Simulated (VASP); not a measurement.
# Y2H2C (P-3m1) in VASP: single point with PBEsol

Aim: the single point of Y2H2C with PBEsol.

Program: VASP 6.6.1. These are calculated values, not measurements. Logs are shortened: lines on timing, memory, paths and dates and some standing lists are left out, and cuts for length are marked.

## (1) The crystal as given

It takes space group P-3m1 (No. 164, trigonal). Conventional cell: a = 3.656 Å, b = 3.656 Å, c = 5.997 Å, α = 90.00°, β = 90.00°, γ = 120.00°. Y (site symmetry 3m) is surrounded by 4 H at 2.28 to 2.33 Å and 3 C at 2.51 Å. Around H (site symmetry 3m) lie 4 Y at 2.28 to 2.33 Å and 3 H at 2.47 Å. Around C (site symmetry -3m) lie 6 Y at 2.51 Å.

## (2) Single point, PBEsol

File INCAR:

```
PREC = Accurate ; ENCUT = 520
EDIFF = 1E-6 ; ISMEAR = 0
SIGMA = 0.15 ; LREAL = F
LASPH = T ; NELM = 100
ALGO = Fast ; ISIF = 2
LWAVE = F ; LCHARG = F
GGA = PS ; NBANDS = 22
```

File KPOINTS:

```
regular mesh
0
Gamma
  15 15 8
```

File POSCAR:

```
Y2H2C
1.0
    3.6555989322      0.0000000000      0.0000000000
   -1.8277994661      3.1658415413      0.0000000000
    0.0000000000      0.0000000000      5.9973000000
Y H C
2 2 1
Direct
    0.3333333333      0.6666666667      0.2265000000
    0.6666666667      0.3333333333      0.7735000000
    0.3333333333      0.6666666667      0.6070000000
    0.6666666667      0.3333333333      0.3930000000
    0.0000000000      0.0000000000      0.0000000000
```

Potentials or basis: VASP PAW PBE potentials, release 64 (Y_sv, H, C).

Command:

```
$ cat potpaw_PBE.64/Y_sv/POTCAR potpaw_PBE.64/H/POTCAR potpaw_PBE.64/C/POTCAR > POTCAR
$ mpirun -np 1 vasp_std > vasp.out
```

OUTCAR:

```text
PREC = Accurate
   ENCUT = 520
   EDIFF = 1E-6
   ISMEAR = 0
   LREAL = F
   LASPH = T
   NELM = 100
   ISIF = 2
   GGA = PS

 ion  position               nearest neighbor table
   1  0.333  0.667  0.227-   3 2.28   4 2.33   4 2.33   4 2.33   5 2.51   5 2.51   5 2.51   2 3.44
                             2 3.44   2 3.44   2 3.90   2 3.90   2 3.90
   2  0.667  0.333  0.773-   4 2.28   3 2.33   3 2.33   3 2.33   5 2.51   5 2.51   5 2.51   1 3.44
                             1 3.44   1 3.44   1 3.90   1 3.90   1 3.90
   3  0.333  0.667  0.607-   1 2.28   2 2.33   2 2.33   2 2.33
   4  0.667  0.333  0.393-   2 2.28   1 2.33   1 2.33   1 2.33
   5  0.000  0.000  0.000-   1 2.51   2 2.51   1 2.51   2 2.51   2 2.51   1 2.51

  LATTYP: Found a hexagonal cell.
 ALAT       =     3.6555989322
 C/A-ratio  =     1.6405793172

  Lattice vectors:

 A1 = (   3.6555989322,   0.0000000000,   0.0000000000)
 A2 = (  -1.8277994661,   3.1658415413,   0.0000000000)
 A3 = (   0.0000000000,   0.0000000000,   5.9973000000)

Analysis of symmetry for initial positions (statically):
=====================================================================
 Subroutine PRICEL returns:
 Original cell was already a primitive cell.

 Routine SETGRP: Setting up the symmetry group for a
 hexagonal supercell.

 Subroutine GETGRP returns: Found 12 space group operations
 (whereof 12 operations were pure point group operations)
 out of a pool of 24 trial point group operations.

The static configuration has the point symmetry D_3d.

Analysis of symmetry for dynamics (positions and initial velocities):
=====================================================================
 Subroutine PRICEL returns:
 Original cell was already a primitive cell.

 Routine SETGRP: Setting up the symmetry group for a
 hexagonal supercell.

 Subroutine GETGRP returns: Found 12 space group operations
 (whereof 12 operations were pure point group operations)
 out of a pool of 24 trial point group operations.

The dynamic configuration has the point symmetry D_3d.

 Subroutine INISYM returns: Found 12 space group operations
 (whereof 12 operations are pure point group operations),
 and found     1 'primitive' translations

----------------------------------------------------------------------------------------

                                     Primitive cell

  volume of cell :      69.4070

  direct lattice vectors                    reciprocal lattice vectors
[... 96 lines left out ...]
   NSW    =      0    number of steps for IOM
   IBRION =     -1    ionic relax: 0-MD 1-quasi-New 2-CG
   NFREE  =      0    steps in history (QN), initial steepest desc. (CG)
   ISIF   =      2    stress and relaxation
   ISYM   =      2    0-nonsym 1-usesym 2-fastsym
   POTIM  = 0.5000    time-step for ionic-motion
   TEBEG  =    0.0;   TEEND  =   0.0 temperature during run
   PSTRESS=    0.0 pullay stress
   NELECT =      28.0000    total number of electrons
   NUPDOWN=      -1.0000    fix difference up-down
   EMIN   =  10.00;   EMAX   =-10.00  energy-range for DOS
   EFERMI =   0.00;   METHOD = LEGACY
   ISMEAR =     0;   SIGMA  =   0.15  broadening in eV -4-tet -1-fermi 0-gaus
   EFERMI_NEDOS =   21; number of points for ismear=-14 and -15
   IALGO  =     68    algorithm
   IMIX   =      4    mixing-type and parameters
     AMIX     =   0.40;   BMIX     =  1.00
     AMIX_MAG =   1.60;   BMIX_MAG =  1.00
  volume/ion in A,a.u.               =      13.88        93.68
  Fermi-wavevector in a.u.,A,eV,Ry     =   1.209650  2.285907 19.908763  1.463253
  Thomas-Fermi vector in A             =   2.345221
   LORBIT       =      0    0 simple, 1 ext, 2 COOP (PROOUT), +10 PAW based schemes
   GGA     = PS    functional components
   LHFCALC =     F    Hartree Fock is set to
   AEXX    =    0.0000 exact exchange contribution
   IVDW    =     0    specifies the selected vdW correction
   LEPSILON=     F    determine dielectric tensor
   LRPA    =     F    only Hartree local field effects (RPA)
 non-spin polarized calculation
 RMM-DIIS sequential band-by-band and
 Gauss-broadening in eV      SIGMA  =   0.15
  energy-cutoff  :      520.00
  volume of cell :       69.41
 maximum number of plane-waves:      1888
   NGX = 13   NGY = 13   NGZ = 23

 number of electron      28.0000000 magnetization

 Free energy of the ion-electron system (eV)
  ---------------------------------------------------
  ext. energy  EPLUGINS =         0.00000000
  ---------------------------------------------------
  free energy    TOTEN  =       -32.77502465 eV

  energy without entropy =      -32.76945698  energy(sigma->0) =      -32.77224081

 E-fermi :   2.8743     XC(G=0): -10.3294

 val. band max:        2.8354695637   @ k =   0.4667  -0.0000   0.1250
 cond. band min:       2.8896622897   @ k =   0.4000   0.1333   0.0000
 fundamental gap:      0.0541927260
 Fermi energy:         2.8742941922

 k-point     1 :       0.0000    0.0000    0.0000
  band No.  band energies     occupation
      1     -38.3836      2.00000
      2     -38.3117      2.00000
      3     -18.8185      2.00000
      4     -18.2566      2.00000
      5     -18.2566      2.00000
      6     -18.1817      2.00000
[... 589 lines left out ...]
     21       8.9511      0.00000
     22      10.1053      0.00000

 [... further k-points ...]

------------------------ aborting loop because EDIFF is reached ----------------------------------------

  FORCE on cell =-STRESS in cart. coord.  units (eV):
  Direction    XX          YY          ZZ          XY          YZ          ZX
  --------------------------------------------------------------------------------------
  -------------------------------------------------------------------------------------
  Total       -1.1746912     -1.1746912     -1.2697746      0.0000000     -0.0000000      0.0000000
  in kB      -27.1163248    -27.1163248    -29.3112084      0.0000000     -0.0000000      0.0000000
  external PRESSURE =     -27.8479526 kB  Pullay stress =       0.0000000 kB

 VOLUME and BASIS-vectors are now :
 -----------------------------------------------------------------------------
  energy-cutoff  :      520.00
  volume of cell :       69.41
      direct lattice vectors                 reciprocal lattice vectors
     3.655598932  0.000000000  0.000000000     0.273552985  0.157935890  0.000000000
    -1.827799466  3.165841541  0.000000000     0.000000000  0.315871779  0.000000000
     0.000000000  0.000000000  5.997300000     0.000000000  0.000000000  0.166741700

 POSITION                                       TOTAL-FORCE (eV/Angst)
 -----------------------------------------------------------------------------------
     -0.00000      2.11056      1.35839        -0.000000      0.000000     -0.227877
      1.82780      1.05528      4.63891         0.000000     -0.000000      0.227877
     -0.00000      2.11056      3.64036         0.000000      0.000000      0.101540
      1.82780      1.05528      2.35694         0.000000     -0.000000     -0.101540
      0.00000      0.00000      0.00000         0.000000      0.000000      0.000000
 -----------------------------------------------------------------------------------
    total drift:                                0.000000     -0.000000      0.000000

  FREE ENERGIE OF THE ION-ELECTRON SYSTEM (eV)
  ---------------------------------------------------
  free  energy   TOTEN  =       -32.7750246495 eV

  energy  without entropy=      -32.7694569782  energy(sigma->0) =      -32.77224081
```

OSZICAR:

```text
N       E                     dE             d eps       ncg     rms          rms(c)
DAV:   1     0.108943029755E+03    0.10894E+03   -0.13968E+04  8456   0.123E+03
[... 13 lines left out ...]
RMM:  15    -0.327750283584E+02   -0.11687E-03   -0.99595E-04 15865   0.114E-01    0.149E-01
RMM:  16    -0.327750448225E+02   -0.16464E-04   -0.30168E-04 15702   0.674E-02    0.138E-01
RMM:  17    -0.327750322038E+02    0.12619E-04   -0.11425E-04 15326   0.511E-02    0.975E-02
RMM:  18    -0.327750309402E+02    0.12636E-05   -0.42669E-05 15199   0.273E-02    0.845E-02
RMM:  19    -0.327750262682E+02    0.46720E-05   -0.14168E-05 13778   0.197E-02    0.601E-02
RMM:  20    -0.327750239439E+02    0.23243E-05   -0.91340E-06 12872   0.177E-02    0.274E-02
RMM:  21    -0.327750246495E+02   -0.70558E-06   -0.58436E-06 11163   0.121E-02
   1 F= -.32775025E+02 E0= -.32772241E+02  d E =-.556767E-02
```

Run time: 5.2 min. Hardware: 1 thread of Intel Xeon Platinum 8488C (Sapphire Rapids), shared host; peak memory 0.44 GiB.

What came out:

| Item | Value |
| --- | --- |
| Free energy | -32.7750 eV |
| Pressure | -2.8 GPa |
| Largest force | 0.228 eV/Å |
| Band gap on the k mesh | none (metal or under the smearing width) |

Forces in eV/Å, atoms in the order of the input:
```
Y    0.000  0.000 -0.228
Y    0.000  0.000  0.228
H    0.000  0.000  0.102
H    0.000  0.000 -0.102
C    0.000  0.000  0.000
```

Stress tensor (GPa, compression positive):
```
-2.71  0.00  0.00
 0.00 -2.71  0.00
 0.00  0.00 -2.93
```

Levels at points of the mesh, in eV from the Fermi level:
```
           k point  band 11  band 12  band 13  band 14  band 15  band 16  band 17  band 18
(0.00, 0.00, 0.00)    -4.02    -0.56    -0.56     0.87     2.57     2.97     2.97     3.59
(0.00, 0.00, 0.50)    -2.30    -1.34    -0.65    -0.65     2.56     2.56     4.30     4.42
```

Caveat: the PAW data sets were made with another functional, which shifts forces and pressure a little.
